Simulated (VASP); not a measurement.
# Rb3NaH4 (P1) in VASP: a series of runs

Rb3NaH4 is run at these levels: PBEsol; tasks: single point.

All numbers are computed with VASP 6.6.1; they aren't measurements. Logs are shortened: lines on timing, memory, paths and dates and some standing lists are left out, and cuts for length are marked.

## Step 1: The cell of the first run

The typed cell holds 16 atoms: a = 8.531 Å, b = 8.531 Å, c = 8.531 Å, α = 60.00°, β = 60.00°, γ = 60.00°.

## Step 2: Single point, PBEsol

The input, INCAR:

```
PREC = Accurate ; ENCUT = 400
EDIFF = 1E-6 ; ISMEAR = -1
SIGMA = 0.2241 ; LREAL = Auto
LASPH = T ; NELM = 120
ALGO = Normal ; ISIF = 2
LWAVE = F ; LCHARG = F
GGA = PS ; NBANDS = 52
GGA_COMPAT = F ; ISYM = -1
```

The input, KPOINTS:

```
explicit points
4
Reciprocal
  0.25000000   0.25000000   0.25000000 2
  0.25000000   0.25000000   0.75000000 2
  0.25000000   0.75000000   0.25000000 2
  0.25000000   0.75000000   0.75000000 2
```

The input, POSCAR:

```
Rb3NaH4
1.0
   -6.0326769954      6.0326769954      0.0000000000
    0.0000000000      6.0326769954     -6.0326769954
   -6.0326769954      0.0000000000     -6.0326769954
Rb Na H
6 2 8
Direct
    0.7596649884      0.2445082840      0.2536481733
    0.2390741293      0.7524722447      0.7540420287
    0.7504608656      0.7441339895      0.2527952352
    0.2538055661      0.2503941453      0.7478159370
    0.2510946635      0.7564424556      0.2382855905
    0.7454029950      0.2540198159      0.7555414459
    0.7367845988      0.7343256573      0.7548906569
    0.2578354520      0.2566548816      0.2355415351
    0.4934221577      0.0106078114      0.0172499705
    0.0969915181      0.4518620012      0.4894774745
    0.5154529245      0.4739406738      0.0256345566
   -0.0123279433      0.0902850427      0.4700138101
    0.0530919358      0.4969270694      0.0230740847
    0.5397004518     -0.0519446840      0.5607736835
    0.4764657551      0.5641147376      0.4838129080
    0.0020258005      0.0028073772     -0.0322984307
```

Potentials or basis: VASP PAW PBE potentials, release 64 (Rb_sv, Na_pv, H).

On the command line:

```bash
> cat potpaw_PBE.64/Rb_sv/POTCAR potpaw_PBE.64/Na_pv/POTCAR potpaw_PBE.64/H/POTCAR > POTCAR
> mpirun -np 1 vasp_std > vasp.out
```

OUTCAR:

```text
PREC = Accurate
   ENCUT = 400
   EDIFF = 1E-6
   ISMEAR = -1
   LREAL = Auto
   LASPH = T
   NELM = 120
   ISIF = 2
   GGA = PS
   ISYM = -1

 ion  position               nearest neighbor table
   1  0.760  0.245  0.254-  12 2.74  11 2.85  14 3.16  16 3.19  13 3.32  15 3.34   5 4.18   3 4.22
                             7 4.22   8 4.23   6 4.26   4 4.27   4 4.27   6 4.27   3 4.31   5 4.35
   2  0.239  0.752  0.754-  13 2.71  15 2.79  16 2.80  14 3.06  12 3.29  11 3.31   8 4.17   7 4.17
                             5 4.20   3 4.21   6 4.25   4 4.25   4 4.29   6 4.29   3 4.32   5 4.33
   3  0.750  0.744  0.253-  15 2.77  13 2.93   9 2.98  16 3.09  14 3.14   7 4.19   2 4.21   1 4.22
                             6 4.24   8 4.25   5 4.26   5 4.27   8 4.29   6 4.30   1 4.31   2 4.32
   4  0.254  0.250  0.748-  10 2.54  14 3.01  16 3.02   9 3.08  13 3.19  15 3.26   5 4.20   8 4.21
                             6 4.24   2 4.25   1 4.27   1 4.27   7 4.27   7 4.28   2 4.29   6 4.29
   5  0.251  0.756  0.238-  10 2.85  15 2.87   9 3.00  11 3.01  16 3.14   7 4.14   1 4.18   4 4.20
                             2 4.20   8 4.25   3 4.26   3 4.27   8 4.28   4 4.33   2 4.33   1 4.35
   6  0.745  0.254  0.756-  12 2.76  16 2.84  11 2.97   9 2.99  15 3.28   7 4.06   8 4.13   3 4.24
                             4 4.24   2 4.25   1 4.26   1 4.27   2 4.29   4 4.29   3 4.30
   7  0.737  0.734  0.755-   6 4.06   5 4.14   2 4.17   3 4.19   1 4.22   4 4.27   4 4.28
   8  0.258  0.257  0.236-   6 4.13   2 4.17   4 4.21   1 4.23   3 4.25   5 4.25   5 4.28   3 4.29

   9  0.493  0.011  0.017-   3 2.98   6 2.99   5 3.00   4 3.08
  10  0.097  0.452  0.489-   4 2.54   5 2.85
  11  0.515  0.474  0.026-   1 2.85   6 2.97   5 3.01   2 3.31
  12  0.988  0.090  0.470-   1 2.74   6 2.76   2 3.29
  13  0.053  0.497  0.023-   2 2.71   3 2.93   4 3.19   1 3.32
  14  0.540  0.948  0.561-   4 3.01   2 3.06   3 3.14   1 3.16
  15  0.476  0.564  0.484-   3 2.77   2 2.79   5 2.87   4 3.26   6 3.28   1 3.34
  16  0.002  0.003  0.968-   2 2.80   6 2.84   4 3.02   3 3.09   5 3.14   1 3.19

IMPORTANT INFORMATION: All symmetrisations will be switched off!
NOSYMM: (Re-)initialisation of all symmetry stuff for point group C_1.

----------------------------------------------------------------------------------------

                                     Primitive cell

  volume of cell :     439.0967

  direct lattice vectors                    reciprocal lattice vectors
    -6.032676995  6.032676995  0.000000000    -0.082881945  0.082881945  0.082881945
     0.000000000  6.032676995 -6.032676995     0.082881945  0.082881945 -0.082881945
    -6.032676995  0.000000000 -6.032676995    -0.082881945 -0.082881945 -0.082881945

  length of vectors
     8.531493624  8.531493624  8.531493624     0.143555739  0.143555739  0.143555739

  position of ions in fractional coordinates (direct lattice)
     0.759664988  0.244508284  0.253648173
     0.239074129  0.752472245  0.754042029
     0.750460866  0.744133989  0.252795235
     0.253805566  0.250394145  0.747815937
     0.251094663  0.756442456  0.238285590
     0.745402995  0.254019816  0.755541446
[... 8 lines left out ...]
     0.476465755  0.564114738  0.483812908
     0.002025801  0.002807377  0.967701569

  ion indices of the primitive-cell ions
   primitive index   ion index
                 1           1
                 2           2
                 3           3
                 4           4
                 5           5
                 6           6
[... 8 lines left out ...]
                15          15
                16          16

----------------------------------------------------------------------------------------

 KPOINTS: explicit points

Read explicit list of k-points.

 Found      4 k-points:

 Following reciprocal coordinates:
            Coordinates               Weight
  0.250000  0.250000  0.250000      0.250000
  0.250000  0.250000  0.750000      0.250000
  0.250000  0.750000  0.250000      0.250000
  0.250000  0.750000  0.750000      0.250000
   k-points           NKPTS =      4   k-points in BZ     NKDIM =      4   number of bands    NBANDS=     52
   number of dos      NEDOS =    301   number of ions     NIONS =     16
   total plane-waves  NPLWV = 175616
   dimension x,y,z NGX =    56 NGY =   56 NGZ =   56
   dimension x,y,z NGXF=   112 NGYF=  112 NGZF=  112
   ions per type =               6   2   8
   NGX,Y,Z   is equivalent  to a cutoff of  10.91, 10.91, 10.91 a.u.
   NGXF,Y,Z  is equivalent  to a cutoff of  21.82, 21.82, 21.82 a.u.
 SYSTEM =  unknown system
   PREC   = accura    normal or accurate (medium, high low for compatibility)
   ISTART =      0    job   : 0-new  1-cont  2-samecut
   ICHARG =      2    charge: 1-file 2-atom 10-const
   ISPIN  =      1    spin polarized calculation?
   LNONCOLLINEAR =      F non collinear calculations
   LSORBIT =      F    spin-orbit coupling
   LASPH  =      T    aspherical Exc in radial PAW
   ENCUT  =  400.0 eV  29.40 Ry    5.42 a.u.  13.91 13.91 13.91*2*pi/ulx,y,z
   NELM   =    120;   NELMIN=  2; NELMDL= -5     # of ELM steps
   EDIFF  = 0.1E-05   stopping-criterion for ELM
   LREAL  =      T    real-space projection
   EDIFFG = 0.1E-04   stopping-criterion for IOM
   NSW    =      0    number of steps for IOM
   IBRION =     -1    ionic relax: 0-MD 1-quasi-New 2-CG
   NFREE  =      0    steps in history (QN), initial steepest desc. (CG)
   ISIF   =      2    stress and relaxation
   ISYM   =     -1    0-nonsym 1-usesym 2-fastsym
   POTIM  = 0.5000    time-step for ionic-motion
   TEBEG  =    0.0;   TEEND  =   0.0 temperature during run
   PSTRESS=    0.0 pullay stress
   NELECT =      76.0000    total number of electrons
   NUPDOWN=      -1.0000    fix difference up-down
   EMIN   =  10.00;   EMAX   =-10.00  energy-range for DOS
   EFERMI =   0.00;   METHOD = LEGACY
   ISMEAR =    -1;   SIGMA  =   0.22  broadening in eV -4-tet -1-fermi 0-gaus
   EFERMI_NEDOS =   21; number of points for ismear=-14 and -15
   IALGO  =     38    algorithm
   IMIX   =      4    mixing-type and parameters
     AMIX     =   0.40;   BMIX     =  1.00
     AMIX_MAG =   1.60;   BMIX_MAG =  1.00
  volume/ion in A,a.u.               =      27.44       185.20
  Fermi-wavevector in a.u.,A,eV,Ry     =   0.912345  1.724083 11.325138  0.832374
  Thomas-Fermi vector in A             =   2.036730
   LORBIT       =      0    0 simple, 1 ext, 2 COOP (PROOUT), +10 PAW based schemes
   GGA     = PS    functional components
   LHFCALC =     F    Hartree Fock is set to
   AEXX    =    0.0000 exact exchange contribution
   IVDW    =     0    specifies the selected vdW correction
   LEPSILON=     F    determine dielectric tensor
   LRPA    =     F    only Hartree local field effects (RPA)
 non-spin polarized calculation
  energy-cutoff  :      400.00
  volume of cell :      439.10
 maximum number of plane-waves:      7983
 NGX is ok and might be reduce to    56
   NGX = 27   NGY = 27   NGZ = 27

 number of electron      76.0000007 magnetization

 Free energy of the ion-electron system (eV)
  ---------------------------------------------------
  ext. energy  EPLUGINS =         0.00000000
  ---------------------------------------------------
  free energy    TOTEN  =       -36.42262023 eV

  energy without entropy =      -36.38483039  energy(sigma->0) =      -36.40372531

 E-fermi :  -0.1851     XC(G=0):  -6.8482

 val. band max:       -1.4300265303   @ k =   0.2500   0.2500   0.2500
 cond. band min:       0.6836939196   @ k =   0.2500   0.2500   0.2500
 fundamental gap:      2.1137204499
 Fermi energy:        -0.1850766606

 k-point     1 :       0.2500    0.2500    0.2500
  band No.  band energies     occupation
      1     -27.6093      2.00000
      2     -27.4937      2.00000
      3     -27.4277      2.00000
      4     -27.3878      2.00000
      5     -27.3612      2.00000
      6     -27.2561      2.00000
[... 42 lines left out ...]
     49       4.0123      0.00000
     50       4.2294      0.00000

 k-point     2 :       0.2500    0.2500    0.7500
  band No.  band energies     occupation
      1     -27.6091      2.00000
      2     -27.4932      2.00000
      3     -27.4271      2.00000
      4     -27.3883      2.00000
      5     -27.3620      2.00000
      6     -27.2562      2.00000
[... 42 lines left out ...]
     49       3.8224      0.00000
     50       3.9789      0.00000

 k-point     3 :       0.2500    0.7500    0.2500
  band No.  band energies     occupation
      1     -27.6090      2.00000
      2     -27.4934      2.00000
      3     -27.4272      2.00000
      4     -27.3878      2.00000
      5     -27.3620      2.00000
      6     -27.2564      2.00000
[... 42 lines left out ...]
     49       3.7510      0.00000
     50       3.8680      0.00000

 k-point     4 :       0.2500    0.7500    0.7500
  band No.  band energies     occupation
      1     -27.6089      2.00000
      2     -27.4936      2.00000
      3     -27.4279      2.00000
      4     -27.3875      2.00000
      5     -27.3614      2.00000
      6     -27.2566      2.00000
[... 42 lines left out ...]
     49       3.7724      0.00000
     50       3.9267      0.00000
 [bands above 50 left out]

------------------------ aborting loop because EDIFF is reached ----------------------------------------

  FORCE on cell =-STRESS in cart. coord.  units (eV):
  Direction    XX          YY          ZZ          XY          YZ          ZX
  --------------------------------------------------------------------------------------
  -------------------------------------------------------------------------------------
  Total       -2.7431677     -3.8176699     -4.0849291      0.2419266      0.0126754      0.4527118
  in kB      -10.0092773    -13.9299238    -14.9050998      0.8827423      0.0462500      1.6518559
  external PRESSURE =     -12.9481003 kB  Pullay stress =       0.0000000 kB

 VOLUME and BASIS-vectors are now :
 -----------------------------------------------------------------------------
  energy-cutoff  :      400.00
  volume of cell :      439.10
      direct lattice vectors                 reciprocal lattice vectors
    -6.032676995  6.032676995  0.000000000    -0.082881945  0.082881945  0.082881945
     0.000000000  6.032676995 -6.032676995     0.082881945  0.082881945 -0.082881945
    -6.032676995  0.000000000 -6.032676995    -0.082881945 -0.082881945 -0.082881945

 POSITION                                       TOTAL-FORCE (eV/Angst)
 -----------------------------------------------------------------------------------
     -6.11299      6.05785     -3.00522         0.013607     -0.012763     -0.054266
     -5.99115      5.98168     -9.08831         0.020501      0.231802     -0.015451
     -6.05232      9.01641     -6.01415        -0.051347      0.110128     -0.010548
     -6.04246      3.04167     -6.02188        -0.391207      0.008875     -0.004742
     -2.95227      6.07815     -6.00087        -0.016657      0.051832     -0.005171
     -9.05471      6.02919     -6.09036         0.052861      0.028671      0.014710
[... 8 lines left out ...]
     -5.79305      6.27749     -6.32181        -0.158538     -0.154847      0.213262
     -5.85005      0.02916     -5.85477        -0.168113     -0.012578     -0.258426
 -----------------------------------------------------------------------------------
    total drift:                                0.000779      0.000304     -0.000582

  FREE ENERGIE OF THE ION-ELECTRON SYSTEM (eV)
  ---------------------------------------------------
  free  energy   TOTEN  =       -36.4226202338 eV

  energy  without entropy=      -36.3848303930  energy(sigma->0) =      -36.40372531
```

Wall time 5 min (1 thread of Intel Xeon 8259CL, shared host); peak memory 0.41 GiB.

What came out:

```yaml
Free_energy: -36.4226 eV
Pressure: -1.3 GPa
Largest_force: 0.545 eV/Å
Band_gap_on_the_k_mesh: 2.11 eV
```

Forces on the atoms (eV/Å):
```
Rb   0.014 -0.013 -0.054
Rb   0.021  0.232 -0.015
Rb  -0.051  0.110 -0.011
Rb  -0.391  0.009 -0.005
Rb  -0.017  0.052 -0.005
Rb   0.053  0.029  0.015
Na   0.257 -0.116 -0.144
Na   0.255 -0.099 -0.154
H   -0.027  0.020 -0.012
H    0.523 -0.110 -0.106
H    0.088  0.214  0.030
H   -0.222  0.017  0.286
H    0.077 -0.274  0.107
H   -0.253  0.096  0.113
H   -0.159 -0.155  0.213
H   -0.168 -0.013 -0.258
```

Caveat: the atoms stand as in a frame of molecular dynamics; the PAW data sets were made with another functional, which shifts forces and pressure a little; a shifted mesh leaves out Γ, where band edges can lie.

## Step 3: Single point, PBEsol

The input, INCAR:

```
PREC = Accurate
ENCUT = 400
EDIFF = 1E-6
ISMEAR = -1
SIGMA = 0.2241
LREAL = Auto
LASPH = T
NELM = 120
ALGO = Normal
ISIF = 2
LWAVE = F
LCHARG = F
GGA = PS
NBANDS = 52
GGA_COMPAT = F
ISYM = -1
```

KPOINTS is that of step 2.

The input, POSCAR:

```
Rb3NaH4
1.0
   -6.0326769954      6.0326769954      0.0000000000
    0.0000000000      6.0326769954     -6.0326769954
   -6.0326769954      0.0000000000     -6.0326769954
Rb Na H
6 2 8
Direct
    0.7692921407      0.2390373297      0.2573280488
    0.2282445258      0.7550778043      0.7579665716
    0.7510041568      0.7382990177      0.2555629120
    0.2578061947      0.2505916530      0.7458416062
    0.2522277425      0.7628963897      0.2265565521
    0.7407996489      0.2580676872      0.7610370990
    0.7229143883      0.7187817288      0.7601326913
    0.2647890814      0.2638278166      0.2211427864
    0.4882644972      0.0216318560      0.0349811535
    0.1642285010      0.4256688203      0.4647504751
    0.5378816075      0.4599816967      0.0364932517
   -0.0043863611      0.1601185511      0.4376956535
    0.0950175188      0.4835970834      0.0477066815
    0.5908782291     -0.1059865298      0.6154552121
    0.4615656535      0.6062042610      0.4722108447
    0.0000451707      0.0088114282     -0.0462203596
```

Potentials or basis: VASP PAW PBE potentials, release 64 (Rb_sv, Na_pv, H).

On the command line:

```bash
> cat potpaw_PBE.64/Rb_sv/POTCAR potpaw_PBE.64/Na_pv/POTCAR potpaw_PBE.64/H/POTCAR > POTCAR
> mpirun -np 1 vasp_std > vasp.out
```

Run time: 5 min. Hardware: 1 thread of Intel Xeon 8259CL, shared host; peak memory 0.41 GiB.

It converged, with:

| Item | Value |
| --- | --- |
| Free energy | -35.5125 eV |
| Pressure | -0.3 GPa |
| Largest force | 1.915 eV/Å |
| Band gap on the k mesh | 2.08 eV (least direct gap 2.10 eV) |

Forces on the atoms (eV/Å):
```
Rb  -0.010 -0.079 -0.059
Rb   0.038  0.361 -0.015
Rb  -0.089  0.221  0.044
Rb  -0.672 -0.075 -0.073
Rb  -0.092  0.058  0.070
Rb   0.081 -0.030  0.049
Na  -1.753 -0.532 -0.006
Na  -0.040 -0.131 -0.222
H    0.005  0.045  0.009
H    0.676 -0.018 -0.043
H    0.184  0.419  0.052
H   -0.243 -0.194  0.251
H    0.525 -0.199  0.111
H    1.868  0.417 -0.074
H   -0.213 -0.276  0.249
H   -0.265  0.014 -0.341
```

Stress tensor (GPa, compression positive):
```
 1.09  0.45  0.25
 0.45 -0.79  0.05
 0.25  0.05 -1.15
```

Levels at points of the mesh, in eV from the valence-band top:
| k point | band 36 | band 37 | band 38 | band 39 | band 40 | band 41 |
| --- | --- | --- | --- | --- | --- | --- |
| (0.25, 0.25, 0.25) | -0.31 | -0.18 | -0.02 | 2.08 | 2.96 | 3.10 |

Caveat: the atoms stand as in a frame of molecular dynamics; the PAW data sets were made with another functional, which shifts forces and pressure a little; a shifted mesh leaves out Γ, where band edges can lie.

## Step 4: Single point, PBEsol

The input, INCAR:

```
SYSTEM = Rb3NaH4
  PREC = Accurate
  ENCUT = 400
  EDIFF = 1E-6
  ISMEAR = -1
  SIGMA = 0.2241
  LREAL = Auto
  LASPH = .True.
  NELM = 120
  ALGO = Normal
  ISIF = 2
  LWAVE = .False.
  LCHARG = .False.
  GGA = PS
  NBANDS = 52
  GGA_COMPAT = .False.
  ISYM = -1
```

KPOINTS is that of step 3.

The input, POSCAR:

```
Rb3NaH4
1.0
   -6.0326769954      6.0326769954      0.0000000000
    0.0000000000      6.0326769954     -6.0326769954
   -6.0326769954      0.0000000000     -6.0326769954
Rb Na H
6 2 8
Direct
    0.7782239963      0.2339165517      0.2608344523
    0.2182652910      0.7577105493      0.7614520061
    0.7516704447      0.7328888988      0.2580700079
    0.2617782290      0.2504897082      0.7443331548
    0.2533879240      0.7688803003      0.2155869610
    0.7364791789      0.2618446174      0.7661210775
    0.7114038267      0.7010442467      0.7683617909
    0.2707705056      0.2705858446      0.2083827795
    0.4854852170      0.0333655358      0.0489282785
    0.1982660436      0.4271654196      0.4210019867
    0.5702148487      0.4687700008      0.0207345761
    0.0136508220      0.1980793934      0.4155253135
    0.1099119015      0.4800165834      0.0531788790
    0.5945279356     -0.0806391591      0.5943770904
    0.4551180184      0.6167107907      0.4708218262
   -0.0040921302      0.0176645460     -0.0366169944
```

On the command line:

```bash
> cat potpaw_PBE.64/Rb_sv/POTCAR potpaw_PBE.64/Na_pv/POTCAR potpaw_PBE.64/H/POTCAR > POTCAR
> mpirun -np 1 vasp_std > vasp.out
```

It took 5.3 min on 1 thread of Intel Xeon 8259CL, shared host; peak memory 0.41 GiB.

The run converged. Its results:

* Free energy: -35.5696 eV
* Pressure: -0.3 GPa
* Largest force: 0.945 eV/Å
* Band gap on the k mesh: 1.90 eV

Forces on the atoms (eV/Å):
```
Rb   0.006 -0.112 -0.088
Rb   0.152  0.449 -0.046
Rb  -0.095  0.259  0.059
Rb  -0.245  0.023  0.031
Rb  -0.188  0.094  0.047
Rb   0.051 -0.060  0.181
Na  -0.680 -0.399 -0.118
Na  -0.511 -0.135 -0.187
H    0.073  0.056  0.105
H    0.191 -0.075 -0.170
H    0.263  0.508  0.043
H   -0.144 -0.586  0.063
H    0.939 -0.052  0.094
H    0.658  0.306  0.000
H   -0.241 -0.310  0.194
H   -0.231  0.033 -0.207
```

Stress tensor (GPa, compression positive):
```
 0.38  0.46  0.21
 0.46 -0.21  0.02
 0.21  0.02 -1.00
```

Levels at points of the mesh, in eV from the valence-band top:
| k point | band 36 | band 37 | band 38 | band 39 | band 40 | band 41 |
| --- | --- | --- | --- | --- | --- | --- |
| (0.25, 0.25, 0.25) | -0.49 | -0.27 | 0.00 | 1.90 | 2.72 | 2.90 |

Caveat: the atoms stand as in a frame of molecular dynamics; the PAW data sets were made with another functional, which shifts forces and pressure a little; a shifted mesh leaves out Γ, where band edges can lie. A k mesh can miss the band edges.

## Step 5: Overview

```csv
cell,gap on the mesh (eV),pressure (GPa),largest force (eV/Å)
"as given, atomic positions A",2.11,-1.3,0.54
"as given, atomic positions B",2.08,-0.3,1.92
"as given, atomic positions C",1.90,-0.3,0.94
```

Alike in all rows: task single point; level PBEsol; potentials or basis VASP PAW PBE potentials, release 64 (Rb_sv, Na_pv, H); no spin polarisation; k mesh 2 × 2 × 2, shifted; cutoff (eV) 400; smearing fermi-dirac 0.2241 eV.

Caveats: the atoms stand as in a frame of molecular dynamics; the PAW data sets were made with another functional, which shifts forces and pressure a little; a shifted mesh leaves out Γ, where band edges can lie.

Absolute energies hang on the potentials; compare differences alone.
